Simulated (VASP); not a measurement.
# YS (Fm-3m) in VASP: further runs

The runs below take YS through single point, relaxation of cell and atoms, with r2SCAN.

Program: VASP 6.6.1. These are calculated values, not measurements. Logs are shortened: lines on timing, memory, paths and dates and some standing lists are left out, and cuts for length are marked.

### Step 1. The cell of the first run

The structure is cubic, space group Fm-3m (No. 225). Conventional cell: a = 5.525 Å, b = 5.525 Å, c = 5.525 Å, α = 90.00°, β = 90.00°, γ = 90.00°. Within 3.6 Å of Y (site symmetry m-3m) lie 6 S at 2.76 Å. S (site symmetry m-3m) has 6 Y at 2.76 Å within 3.6 Å.

### Step 2. Single point, r2SCAN

The input, POSCAR:

```
YS
1.0
    0.0000000000      2.7624960000      2.7624960000
    2.7624960000      0.0000000000      2.7624960000
    2.7624960000      2.7624960000      0.0000000000
Y S
1 1
Direct
    0.5000000000      0.5000000000      0.5000000000
    0.0000000000      0.0000000000      0.0000000000
```

The input, INCAR.step1:

```
SYSTEM = YS
PREC     = Accurate       ! precision mode
ENCUT    = 520            ! plane-wave cutoff, eV
ISMEAR   = -1             ! smearing method
SIGMA    = 0.05           ! smearing width, eV
LREAL    = .FALSE.        ! projectors in reciprocal space
LASPH    = .TRUE.         ! aspherical terms in the spheres
NELM     = 60             ! most SCF steps
NBANDS   = 16             ! bands
GGA      = PE             ! functional
ALGO     = Normal         ! electronic algorithm
EDIFF    = 1E-4           ! SCF threshold, eV
LWAVE    = .TRUE.         ! write WAVECAR
LCHARG   = .FALSE.        ! write CHGCAR
```

The input, INCAR.step2:

```
SYSTEM = YS
PREC     = Accurate       ! precision mode
ENCUT    = 520            ! plane-wave cutoff, eV
EDIFF    = 1E-7           ! SCF threshold, eV
ISMEAR   = -1             ! smearing method
SIGMA    = 0.05           ! smearing width, eV
LREAL    = .FALSE.        ! projectors in reciprocal space
LASPH    = .TRUE.         ! aspherical terms in the spheres
NELM     = 60             ! most SCF steps
ALGO     = Normal         ! electronic algorithm
ISIF     = 2              ! what is computed and relaxed
LWAVE    = .FALSE.        ! write WAVECAR
LCHARG   = .FALSE.        ! write CHGCAR
METAGGA  = R2SCAN         ! meta-GGA
LMIXTAU  = .TRUE.       
NBANDS   = 16             ! bands
ISTART   = 1
```

The input, KPOINTS:

```
Automatic mesh
0
G
  12 12 12
  0 0 0
```

Potentials or basis: VASP PAW PBE potentials, release 64 (Y_sv, S).

Started as:

```bash
cat potpaw_PBE.64/Y_sv/POTCAR potpaw_PBE.64/S/POTCAR > POTCAR
cp INCAR.step1 INCAR
mpirun -np 1 vasp_std > vasp.out
cp INCAR.step2 INCAR
mpirun -np 1 vasp_std > vasp.out
```

OUTCAR:

```text
SYSTEM = YS
   PREC = Accurate
   ENCUT = 520
   EDIFF = 1E-7
   ISMEAR = -1
   LREAL = .FALSE.
   LASPH = .TRUE.
   NELM = 60
   ISIF = 2
   METAGGA = R2SCAN
   ISTART = 1

 ion  position               nearest neighbor table
   1  0.500  0.500  0.500-   2 2.76   2 2.76   2 2.76   2 2.76   2 2.76   2 2.76
   2  0.000  0.000  0.000-   1 2.76   1 2.76   1 2.76   1 2.76   1 2.76   1 2.76

  LATTYP: Found a face centered cubic cell.
 ALAT       =     5.5249920000

  Lattice vectors:

 A1 = (   0.0000000000,   2.7624960000,   2.7624960000)
 A2 = (   2.7624960000,   0.0000000000,   2.7624960000)
 A3 = (   2.7624960000,   2.7624960000,   0.0000000000)

Analysis of symmetry for initial positions (statically):
=====================================================================
 Subroutine PRICEL returns:
 Original cell was already a primitive cell.

 Routine SETGRP: Setting up the symmetry group for a
 face centered cubic supercell.

 Subroutine GETGRP returns: Found 48 space group operations
 (whereof 48 operations were pure point group operations)
 out of a pool of 48 trial point group operations.

The static configuration has the point symmetry O_h .

Analysis of symmetry for dynamics (positions and initial velocities):
=====================================================================
 Subroutine PRICEL returns:
 Original cell was already a primitive cell.

 Routine SETGRP: Setting up the symmetry group for a
 face centered cubic supercell.

 Subroutine GETGRP returns: Found 48 space group operations
 (whereof 48 operations were pure point group operations)
 out of a pool of 48 trial point group operations.

The dynamic configuration has the point symmetry O_h .

 Subroutine INISYM returns: Found 48 space group operations
 (whereof 48 operations are pure point group operations),
 and found     1 'primitive' translations

----------------------------------------------------------------------------------------

                                     Primitive cell

  volume of cell :      42.1633

  direct lattice vectors                    reciprocal lattice vectors
     0.000000000  2.762496000  2.762496000    -0.180995737  0.180995737  0.180995737
     2.762496000  0.000000000  2.762496000     0.180995737 -0.180995737  0.180995737
     2.762496000  2.762496000  0.000000000     0.180995737  0.180995737 -0.180995737

  length of vectors
     3.906759309  3.906759309  3.906759309     0.313493813  0.313493813  0.313493813

  position of ions in fractional coordinates (direct lattice)
     0.500000000  0.500000000  0.500000000
     0.000000000  0.000000000  0.000000000

  ion indices of the primitive-cell ions
   primitive index   ion index
                 1           1
                 2           2

----------------------------------------------------------------------------------------

 KPOINTS: Automatic mesh

Automatic generation of k-mesh.
 Grid dimensions read from file:
 generate k-points for:   12   12   12

 Generating k-lattice:

  Cartesian coordinates                     Fractional coordinates (reciprocal lattice)
    -0.015082978  0.015082978  0.015082978     0.083333333  0.000000000  0.000000000
     0.015082978 -0.015082978  0.015082978     0.000000000  0.083333333  0.000000000
     0.015082978  0.015082978 -0.015082978     0.000000000  0.000000000  0.083333333

  Length of vectors
     0.026124484  0.026124484  0.026124484

  Shift w.r.t. Gamma in fractional coordinates (k-lattice)
     0.000000000  0.000000000  0.000000000

 Subroutine IBZKPT returns following result:
 ===========================================

 Found     72 irreducible k-points:

 Following reciprocal coordinates:
            Coordinates               Weight
  0.000000  0.000000  0.000000      1.000000
  0.083333  0.000000  0.000000      8.000000
  0.166667  0.000000  0.000000      8.000000
  0.250000  0.000000  0.000000      8.000000
  0.333333  0.000000  0.000000      8.000000
  0.416667  0.000000  0.000000      8.000000
[... 16 lines left out ...]
  0.500000  0.166667  0.000000     24.000000
 -0.416667  0.166667  0.000000     24.000000
 [... further k-points ...]
   k-points           NKPTS =     72   k-points in BZ     NKDIM =     72   number of bands    NBANDS=     16
   number of dos      NEDOS =    301   number of ions     NIONS =      2
   total plane-waves  NPLWV =  27000
   dimension x,y,z NGX =    30 NGY =   30 NGZ =   30
   dimension x,y,z NGXF=    60 NGYF=   60 NGZF=   60
   ions per type =               1   1
   NGX,Y,Z   is equivalent  to a cutoff of  12.77, 12.77, 12.77 a.u.
   NGXF,Y,Z  is equivalent  to a cutoff of  25.53, 25.53, 25.53 a.u.
 SYSTEM =  YS
   PREC   = accura    normal or accurate (medium, high low for compatibility)
   ISTART =      1    job   : 0-new  1-cont  2-samecut
   ICHARG =      0    charge: 1-file 2-atom 10-const
   ISPIN  =      1    spin polarized calculation?
   LNONCOLLINEAR =      F non collinear calculations
   LSORBIT =      F    spin-orbit coupling
   LASPH  =      T    aspherical Exc in radial PAW
   ENCUT  =  520.0 eV  38.22 Ry    6.18 a.u.   7.26  7.26  7.26*2*pi/ulx,y,z
   NELM   =     60;   NELMIN=  2; NELMDL=  0     # of ELM steps
   EDIFF  = 0.1E-06   stopping-criterion for ELM
   LREAL  =      F    real-space projection
   EDIFFG = 0.1E-05   stopping-criterion for IOM
   NSW    =      0    number of steps for IOM
   IBRION =     -1    ionic relax: 0-MD 1-quasi-New 2-CG
   NFREE  =      0    steps in history (QN), initial steepest desc. (CG)
   ISIF   =      2    stress and relaxation
   ISYM   =      2    0-nonsym 1-usesym 2-fastsym
   POTIM  = 0.5000    time-step for ionic-motion
   TEBEG  =    0.0;   TEEND  =   0.0 temperature during run
   PSTRESS=    0.0 pullay stress
   NELECT =      17.0000    total number of electrons
   NUPDOWN=      -1.0000    fix difference up-down
   EMIN   =  10.00;   EMAX   =-10.00  energy-range for DOS
   EFERMI =   0.00;   METHOD = LEGACY
   ISMEAR =    -1;   SIGMA  =   0.05  broadening in eV -4-tet -1-fermi 0-gaus
   EFERMI_NEDOS =   21; number of points for ismear=-14 and -15
   IALGO  =     38    algorithm
   IMIX   =      4    mixing-type and parameters
     AMIX     =   0.40;   BMIX     =  1.00
     AMIX_MAG =   1.60;   BMIX_MAG =  1.00
  volume/ion in A,a.u.               =      21.08       142.27
  Fermi-wavevector in a.u.,A,eV,Ry     =   1.209427  2.285485 19.901411  1.462712
  Thomas-Fermi vector in A             =   2.345004
   LORBIT       =      0    0 simple, 1 ext, 2 COOP (PROOUT), +10 PAW based schemes
   METAGGA = R2SCAN    functional components
   LHFCALC =     F    Hartree Fock is set to
   AEXX    =    0.0000 exact exchange contribution
   IVDW    =     0    specifies the selected vdW correction
   LEPSILON=     F    determine dielectric tensor
   LRPA    =     F    only Hartree local field effects (RPA)
 non-spin polarized calculation
  energy-cutoff  :      520.00
  volume of cell :       42.16
 maximum number of plane-waves:      1158
 NGX is ok and might be reduce to    30
   NGX = 15   NGY = 15   NGZ = 15

 number of electron      16.9999999 magnetization

 Free energy of the ion-electron system (eV)
  ---------------------------------------------------
  ext. energy  EPLUGINS =         0.00000000
  ---------------------------------------------------
  free energy    TOTEN  =       -32.84242675 eV

  energy without entropy =      -32.83688209  energy(sigma->0) =      -32.83965442

 E-fermi :   6.9988     XC(G=0): -10.9611

 val. band max:        6.9429936799   @ k =   0.0833   0.0000   0.0000
 cond. band min:       7.0141531806   @ k =  -0.0833   0.0833   0.0000
 fundamental gap:      0.0711595008
 Fermi energy:         6.9987678824

 k-point     1 :       0.0000    0.0000    0.0000
  band No.  band energies     occupation
      1     -38.2062      2.00000
      2     -17.4842      2.00000
      3     -17.4842      2.00000
      4     -17.4842      2.00000
      5      -9.0536      2.00000
      6       3.0350      2.00000
[... 8 lines left out ...]
     15      14.1214      0.00000
     16      19.4824      0.00000

 k-point     2 :       0.0833    0.0000    0.0000
  band No.  band energies     occupation
      1     -38.2044      2.00000
      2     -17.5141      2.00000
      3     -17.4861      2.00000
      4     -17.4861      2.00000
      5      -8.9768      2.00000
      6       2.6644      2.00000
[... 8 lines left out ...]
     15      14.4407      0.00000
     16      18.8628      0.00000

 k-point     3 :       0.1667    0.0000    0.0000
  band No.  band energies     occupation
      1     -38.1993      2.00000
      2     -17.5942      2.00000
      3     -17.4915      2.00000
      4     -17.4915      2.00000
      5      -8.7634      2.00000
      6       1.8387      2.00000
[... 8 lines left out ...]
     15      15.1841      0.00000
     16      17.7807      0.00000

 k-point     4 :       0.2500    0.0000    0.0000
  band No.  band energies     occupation
      1     -38.1924      2.00000
      2     -17.7000      2.00000
      3     -17.4987      2.00000
      4     -17.4987      2.00000
      5      -8.4613      2.00000
      6       0.9335      2.00000
[... 8 lines left out ...]
     15      15.3090      0.00000
     16      16.7194      0.00000
[... 324 lines left out ...]
 k-point    22 :       0.4167    0.1667    0.0000
  band No.  band energies     occupation
      1     -38.1800      2.00000
      2     -17.8003      2.00000
      3     -17.5475      2.00000
      4     -17.5385      2.00000
      5      -8.1162      2.00000
      6       0.1379      2.00000
[... 8 lines left out ...]
     15      14.0139      0.00000
     16      14.7522      0.00000

 k-point    23 :       0.5000    0.1667    0.0000
  band No.  band energies     occupation
      1     -38.1764      2.00000
      2     -17.8436      2.00000
      3     -17.5641      2.00000
      4     -17.5351      2.00000
      5      -7.9655      2.00000
      6      -0.1024      2.00000
[... 8 lines left out ...]
     15      13.4601      0.00000
     16      14.4981      0.00000

 k-point    24 :      -0.4167    0.1667    0.0000
  band No.  band energies     occupation
      1     -38.1760      2.00000
      2     -17.8496      2.00000
      3     -17.5766      2.00000
      4     -17.5260      2.00000
      5      -7.9235      2.00000
      6      -0.1843      2.00000
[... 8 lines left out ...]
     15      14.1759      0.00000
     16      14.5805      0.00000

 [... further k-points ...]

------------------------ aborting loop because EDIFF is reached ----------------------------------------

  FORCE on cell =-STRESS in cart. coord.  units (eV):
  Direction    XX          YY          ZZ          XY          YZ          ZX
  --------------------------------------------------------------------------------------
  -------------------------------------------------------------------------------------
  Total       -0.0150549     -0.0150549     -0.0150549      0.0000000      0.0000000      0.0000000
  in kB       -0.5720747     -0.5720747     -0.5720747      0.0000000      0.0000000      0.0000000
  external PRESSURE =      -0.5720747 kB  Pullay stress =       0.0000000 kB

 VOLUME and BASIS-vectors are now :
 -----------------------------------------------------------------------------
  energy-cutoff  :      520.00
  volume of cell :       42.16
      direct lattice vectors                 reciprocal lattice vectors
     0.000000000  2.762496000  2.762496000    -0.180995737  0.180995737  0.180995737
     2.762496000  0.000000000  2.762496000     0.180995737 -0.180995737  0.180995737
     2.762496000  2.762496000  0.000000000     0.180995737  0.180995737 -0.180995737

 POSITION                                       TOTAL-FORCE (eV/Angst)
 -----------------------------------------------------------------------------------
      2.76250      2.76250      2.76250        -0.000000     -0.000000     -0.000000
      0.00000      0.00000      0.00000         0.000000      0.000000      0.000000
 -----------------------------------------------------------------------------------
    total drift:                                0.000000     -0.000000      0.000000

  FREE ENERGIE OF THE ION-ELECTRON SYSTEM (eV)
  ---------------------------------------------------
  free  energy   TOTEN  =       -32.8424267491 eV

  energy  without entropy=      -32.8368820878  energy(sigma->0) =      -32.83965442
```

Wall time 4.4 min (1 thread of Intel Xeon Platinum 8259CL at 2.50GHz (Skylake/Cascade Lake), shared host); peak memory 0.22 GiB.

What came out:

```
Free energy            : -32.8424 eV
Pressure               : -0.1 GPa
Band gap on the k mesh : zero (an odd number of electrons rules out a gap without spin polarisation)
```

Caveat: the PAW data sets were made with another functional, which shifts forces and pressure a little.

[end of part 1 of 2]
